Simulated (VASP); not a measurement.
A run of VASP 6.6.1 is set up as follows.

Contents of INCAR:

```
PREC = Accurate
ENCUT = 600
EDIFF = 1E-7
ISMEAR = -1
SIGMA = 0.05
LREAL = F
LASPH = T
NELM = 80
ALGO = Normal
ISIF = 3
LWAVE = F
LCHARG = F
METAGGA = R2SCAN
LMIXTAU = T
IBRION = 2
NSW = 40
EDIFFG = -0.01
```

File KPOINTS:

```
Automatic mesh
0
Gamma
  8 8 8
```

File POSCAR:

```
InRh
1.0
    3.1960000000      0.0000000000      0.0000000000
    0.0000000000      3.1960000000      0.0000000000
    0.0000000000      0.0000000000      3.1960000000
In Rh
1 1
Direct
    0.5000000000      0.5000000000      0.5000000000
    0.0000000000      0.0000000000      0.0000000000
```

Potentials or basis: VASP PAW PBE potentials, release 64 (In_d, Rh_pv).

Command:

```console
$ cat potpaw_PBE.64/In_d/POTCAR potpaw_PBE.64/Rh_pv/POTCAR > POTCAR
$ mpirun -np 1 vasp_std > vasp.out
```

(1) Estimate the relaxed volume.

(2) Estimate the space group after relaxing (to 0.05 Å).

Answers

(1) 16.53 Å³/atom.

(2) Pm-3m (No. 221).

Caveat: the PAW data sets were made with another functional, which shifts forces and pressure a little.

Timing: the r2SCAN cell relaxation behind this (2 atoms in its input) needed 2.2 min of wall time on one MPI rank of Intel Xeon 6975P-C (Granite Rapids). The host was shared with other jobs.
